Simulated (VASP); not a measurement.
# Mn3Si: how cutoff and mesh change the relaxed cell, part 2 of 2

How far does the relaxed cell of Mn3Si depend on cutoff and k mesh? The starting structure is a measured crystal structure from the Crystallography Open Database. The first relaxation on each setting starts from this cell expanded by 3 % in volume.

VASP 6.6.1.

Results so far: reference 10.75 Å³ an atom; a cutoff of 270 eV 10.40 Å³ an atom.

### 4. Relaxation with a 6×6×6 mesh

Level of this step: PBEsol, spin-polarised from a ferrimagnetic start; plane waves and PAW (Mn_pv, Si) (VASP).

Against step 2 the input has a 6×6×6 mesh. This run starts from the cell of an earlier relaxation, which isn't shown; the restart sets up the plane waves anew.

INCAR reads:

```
SYSTEM = Mn3Si
PREC = Accurate
ENCUT = 450
EDIFF = 1E-06
NELM = 100
ISMEAR = 1
SIGMA = 0.15
LREAL = .FALSE.
ALGO = Normal
GGA = PS
NBANDS = 29
ISPIN = 2
MAGMOM = 4 -4 4 0
LMAXMIX = 4
LORBIT = 11
LWAVE = .FALSE.
LCHARG = .FALSE.
KPAR = 4
IBRION = 2
NSW = 50
ISIF = 3
EDIFFG = -0.004
```

POSCAR reads:

```
Mn3Si
1.0
    0.0000000000      2.7828574645      2.7828574645
    2.7828574645      0.0000000000      2.7828574645
    2.7828574645      2.7828574645      0.0000000000
Mn Si
3 1
Direct
    0.7500000000      0.7500000000      0.7500000000
    0.2500000000      0.2500000000      0.2500000000
    0.5000000000      0.5000000000      0.5000000000
    0.0000000000      0.0000000000      0.0000000000
```

KPOINTS reads:

```
Automatic mesh
0
Gamma
6 6 6
0 0 0
```

PAW data sets: Mn_pv and Si (PBE family, release 64).

Started as:

```
$ mpirun -np 4 vasp_std
```

The program printed:

```text
[... set-up lines as in an earlier step ...]
 entering main loop
       N       E                     dE             d eps       ncg     rms          rms(c)
DAV:   1     0.463697675421E+03    0.46370E+03   -0.22388E+04  1896   0.175E+03
DAV:   2    -0.106099972425E+02   -0.47431E+03   -0.45962E+03  1861   0.516E+02
DAV:   3    -0.377607565859E+02   -0.27151E+02   -0.26193E+02  1994   0.140E+02
DAV:   4    -0.383383682104E+02   -0.57761E+00   -0.57477E+00  2088   0.205E+01
[...]
DAV:  98    -0.362276428777E+02    0.32364E-01   -0.42163E-02  2303   0.193E+00    0.204E+00
DAV:  99    -0.362291153047E+02   -0.14724E-02   -0.30958E-03  1876   0.541E-01    0.202E+00
DAV: 100    -0.362519937956E+02   -0.22878E-01   -0.15683E-02  2343   0.141E+00
 -----------------------------------------------------------------------------
|                                                                             |
|           W    W    AA    RRRRR   N    N  II  N    N   GGGG   !!!           |
|           W    W   A  A   R    R  NN   N  II  NN   N  G    G  !!!           |
[...]
|                    | |   | |_) | | |  | | | |  __    | |                    |
|                    |_|   |  _ <  | |  | | | | |_ |   |_|                    |
|                     _    | |_) | | |__| | | |__| |    _                     |
|                    (_)   |____/   \____/   \_____|   (_)                    |
|                                                                             |
|                                                                             |
|     0 383.213                                                               |
|      0 383.214                                                              |
|      internal error in RAD_INT: RHOPS /= RHOAE                              |
|                                                                             |
|     If you are not a developer, you should not encounter this problem.      |
|     Please submit a bug report.                                             |
|                                                                             |
 -----------------------------------------------------------------------------

Abort(1) on node <host> (rank 1 in comm 0): application called MPI_Abort(MPI_COMM_WORLD, 1) - process 1
Abort(1) on node <host> (rank 2 in comm 0): application called MPI_Abort(MPI_COMM_WORLD, 1) - process 2
```

It took 7.3 min on 4 MPI ranks of AMD EPYC 9R45, shared host.

VASP stopped with this message: “internal error in RAD_INT: RHOPS /= RHOAE”.

### 5. Relaxation with a cutoff of 600 eV

Against step 2 the input has ENCUT = 600. This run starts from the cell of an earlier relaxation, which isn't shown; the restart sets up the plane waves anew.

Edit INCAR of step 4 so:

```diff
@@ -2,3 +2,3 @@
 PREC = Accurate
-ENCUT = 450
+ENCUT = 600
 EDIFF = 1E-06
```

POSCAR reads:

```
Mn3Si
1.0
    0.0000000000      2.7829815603      2.7829815603
    2.7829815603      0.0000000000      2.7829815603
    2.7829815603      2.7829815603      0.0000000000
Mn Si
3 1
Direct
    0.7500000000      0.7500000000      0.7500000000
    0.2500000000      0.2500000000      0.2500000000
    0.5000000000      0.5000000000      0.5000000000
    0.0000000000      0.0000000000      0.0000000000
```

KPOINTS reads:

```
Automatic mesh
0
Gamma
12 12 12
0 0 0
```

Started as:

```
$ mpirun -np 4 vasp_std
```

The program printed:

```text
[... set-up lines as in an earlier step ...]
 entering main loop
       N       E                     dE             d eps       ncg     rms          rms(c)
DAV:   1     0.520380431882E+03    0.52038E+03   -0.26087E+04  8376   0.210E+03
DAV:   2    -0.765081153143E+01   -0.52803E+03   -0.51218E+03  8357   0.578E+02
DAV:   3    -0.376771659759E+02   -0.30026E+02   -0.29042E+02  8879   0.154E+02
DAV:   4    -0.383331763827E+02   -0.65601E+00   -0.65214E+00  9574   0.227E+01
[...]
DAV:  20    -0.363329660713E+02    0.17805E-04   -0.12545E-04 10427   0.944E-02    0.448E-02
DAV:  21    -0.363329838851E+02   -0.17814E-04   -0.14562E-04  9899   0.106E-01    0.759E-03
DAV:  22    -0.363329846324E+02   -0.74735E-06   -0.63235E-06  7455   0.255E-02
   1 F= -.36332985E+02 E0= -.36332848E+02  d E =-.363330E+02  mag=     1.0582
[...]
reached required accuracy - stopping structural energy minimisation
```

Run time: 56 s. Hardware: 4 MPI ranks; peak memory 1.2 GiB; 3.7 min of CPU time.

Parts of OUTCAR (step 5):

```text
  Total        0.0040808      0.0040808      0.0040808     -0.0000000     -0.0000000      0.0000000
  in kB        0.1516678      0.1516678      0.1516678     -0.0000000     -0.0000000      0.0000000
  external PRESSURE =       0.1516678 kB  Pullay stress =       0.0000000 kB

 POSITION                                       TOTAL-FORCE (eV/Angst)
 -----------------------------------------------------------------------------------
      4.17447      4.17447      4.17447         0.000000      0.000000      0.000000
      1.39149      1.39149      1.39149         0.000000     -0.000000     -0.000000
      2.78298      2.78298      2.78298        -0.000000     -0.000000     -0.000000
      0.00000      0.00000      0.00000        -0.000000     -0.000000     -0.000000
 -----------------------------------------------------------------------------------
    total drift:                                0.000000      0.000000      0.000000

  FREE ENERGIE OF THE ION-ELECTRON SYSTEM (eV)
  ---------------------------------------------------
  free  energy   TOTEN  =       -36.3329846324 eV

  energy  without entropy=      -36.3325744789  energy(sigma->0) =      -36.33284791

 magnetization (x)
# of ion       s       p       d       tot
------------------------------------------
    1       -0.006  -0.014  -0.611  -0.631
    2       -0.006  -0.014  -0.611  -0.631
    3        0.020   0.024   2.209   2.253
    4        0.020   0.017   0.000   0.037
--------------------------------------------------
tot          0.029   0.012   0.987   1.028

[... 2 parts as in an earlier step ...]

[... 2 further parts left out ...]
[key lines of the parts left out:]
E-fermi :  11.2327
```

With a cutoff of 600 eV the cell ends at 10.777 Å³ an atom, +0.25 % from the reference.

### 6. Relaxation with a 16×16×16 mesh

Against step 2 the input has a 16×16×16 mesh. This run starts from the cell of an earlier relaxation, which isn't shown; the restart sets up the plane waves anew.

Edit INCAR of step 5 so:

```diff
@@ -2,3 +2,3 @@
 PREC = Accurate
-ENCUT = 600
+ENCUT = 450
 EDIFF = 1E-06
```

POSCAR reads:

```
Mn3Si
1.0
    0.0000000000      2.7826556200      2.7826556200
    2.7826556200      0.0000000000      2.7826556200
    2.7826556200      2.7826556200      0.0000000000
Mn Si
3 1
Direct
    0.7500000000      0.7500000000      0.7500000000
    0.2500000000      0.2500000000      0.2500000000
    0.5000000000      0.5000000000      0.5000000000
    0.0000000000      0.0000000000      0.0000000000
```

KPOINTS reads:

```
Automatic mesh
0
Gamma
16 16 16
0 0 0
```

Started as:

```
$ mpirun -np 4 vasp_std
```

The program printed:

```text
[... set-up lines as in an earlier step ...]
 entering main loop
       N       E                     dE             d eps       ncg     rms          rms(c)
DAV:   1     0.463513615327E+03    0.46351E+03   -0.22433E+04 17145   0.175E+03
DAV:   2    -0.112434823320E+02   -0.47476E+03   -0.45984E+03 16845   0.516E+02
DAV:   3    -0.377646658314E+02   -0.26521E+02   -0.25630E+02 18020   0.138E+02
DAV:   4    -0.383312810455E+02   -0.56662E+00   -0.56405E+00 19070   0.202E+01
[...]
DAV:  20    -0.363313938887E+02    0.11932E-04   -0.10119E-04 20755   0.868E-02    0.373E-02
DAV:  21    -0.363314069957E+02   -0.13107E-04   -0.91213E-05 18679   0.838E-02    0.552E-03
DAV:  22    -0.363314073699E+02   -0.37416E-06   -0.29819E-06 10659   0.180E-02
   1 F= -.36331407E+02 E0= -.36331318E+02  d E =-.363314E+02  mag=     1.0580
[...]
N       E                     dE             d eps       ncg     rms          rms(c)
DAV:   1    -0.363529075663E+02   -0.21501E-01   -0.32860E-01 17148   0.666E+00    0.139E+00
[...]
2 F= -.36331327E+02 E0= -.36331198E+02  d E =0.805433E-04  mag=     1.0667
 trial-energy change:    0.000081  1 .order    0.000067   -0.000636    0.000770
 step:   0.4382(harm=  0.4524)  dis= 0.00000  next Energy=   -36.331546 (dE=-0.138E-03)
[...]
N       E                     dE             d eps       ncg     rms          rms(c)
DAV:   1    -0.363383979462E+02   -0.70709E-02   -0.10408E-01 17138   0.376E+00    0.777E-01
DAV:   2    -0.363329106132E+02    0.54873E-02   -0.60673E-02 17580   0.239E+00    0.435E-01
DAV:   3    -0.363316462104E+02    0.12644E-02   -0.56367E-03 17550   0.752E-01    0.116E-01
DAV:   4    -0.363316189500E+02    0.27260E-04   -0.39799E-04 19504   0.152E-01    0.108E-01
DAV:   5    -0.363315969106E+02    0.22039E-04   -0.47215E-04 20140   0.231E-01    0.110E-01
DAV:   6    -0.363315467546E+02    0.50156E-04   -0.14543E-04 19652   0.121E-01    0.149E-02
DAV:   7    -0.363315502596E+02   -0.35050E-05   -0.23182E-05 18287   0.712E-02    0.278E-02
DAV:   8    -0.363315470585E+02    0.32012E-05   -0.15721E-05 18225   0.606E-02    0.813E-03
DAV:   9    -0.363315476907E+02   -0.63228E-06   -0.23363E-06 12540   0.164E-02
   3 F= -.36331548E+02 E0= -.36331441E+02  d E =-.140321E-03  mag=     1.0617
[...]
reached required accuracy - stopping structural energy minimisation
```

Elapsed: 2.6 min, on 4 MPI ranks; peak memory 1.2 GiB.

From OUTCAR (step 6):

```text
  Total        0.0014733      0.0014733      0.0014733      0.0000000      0.0000000      0.0000000
  in kB        0.0548927      0.0548927      0.0548927      0.0000000      0.0000000      0.0000000
  external PRESSURE =       0.0548927 kB  Pullay stress =       0.0000000 kB

 POSITION                                       TOTAL-FORCE (eV/Angst)
 -----------------------------------------------------------------------------------
      4.17106      4.17106      4.17106         0.000000     -0.000000      0.000000
      1.39035      1.39035      1.39035        -0.000000      0.000000     -0.000000
      2.78071      2.78071      2.78071        -0.000000     -0.000000     -0.000000
      0.00000      0.00000      0.00000         0.000000      0.000000      0.000000
 -----------------------------------------------------------------------------------
    total drift:                                0.000000      0.000000      0.000000

  FREE ENERGIE OF THE ION-ELECTRON SYSTEM (eV)
  ---------------------------------------------------
  free  energy   TOTEN  =       -36.3315476907 eV

  energy  without entropy=      -36.3312277835  energy(sigma->0) =      -36.33144105

 magnetization (x)
# of ion       s       p       d       tot
------------------------------------------
    1       -0.005  -0.014  -0.603  -0.622
    2       -0.005  -0.014  -0.603  -0.622
    3        0.020   0.024   2.196   2.239
    4        0.020   0.017   0.000   0.037
--------------------------------------------------
tot          0.029   0.012   0.990   1.031

[... 1 part as in an earlier step ...]

[... 3 further parts left out ...]
[key lines of the parts left out:]
E-fermi :  11.2674
```

With a 16×16×16 mesh the cell ends at 10.751 Å³ an atom, +0.00 % from the reference.

### 7. The runs compared

| run | ended | volume (Å³/atom) | change (%) | pressure left (GPa) | core minutes |
| --- | --- | --- | --- | --- | --- |
| reference | converged | 10.75 | - | 0.02 | 14.2 |
| a cutoff of 270 eV | converged | 10.4 | -3.26 | 0.04 | 12.9 |
| a 6×6×6 mesh | stopped by VASP | - | - | - | 57.1 |
| a cutoff of 600 eV | converged | 10.777 | 0.25 | 0.02 | 23.5 |
| a 16×16×16 mesh | converged | 10.751 | 0.0 | 0.01 | 29.1 |

Core minutes are wall time times ranks, summed over the relaxations behind a row (those for a bulk modulus apart), on shared hosts.

### 8. Results

| Property | Result |
| --- | --- |
| volume of the reference | 10.75 Å³/atom |
| volume against the reference, a cutoff of 270 eV | -3.26 % |
| volume against the reference, a cutoff of 600 eV | +0.25 % |
| volume against the reference, a 16×16×16 mesh | +0.00 % |

The volume moves most with a cutoff of 270 eV: -3.26 % against the reference (450 eV, 12×12×12 mesh). On finer settings it changes by +0.25 % with a cutoff of 600 eV and +0.00 % with a 16×16×16 mesh. The relaxations stop with up to 0.04 GPa left, which at a bulk modulus of 50 GPa, to name a scale, is 0.07 % of the volume. A cell that shrinks at the lower cutoff is the usual mark of Pulay stress, the error that a plane-wave basis makes when it is kept while the volume changes. No result to use came from a 6×6×6 mesh. Further runs on this material are not shown.

[Lines on the potential files, build, host, timing and source positions are cut from VASP's logs without a mark.]

[Logs are printed without paths, hosts, clocks, repeated set-up lines and the standing remarks that a program may print on its own settings, such as how far it seeks lower states.]

[Hosts, paths, dates, database ids (printed as entryN), source tags and the programs' standing remarks are cut or masked in the printed files.]
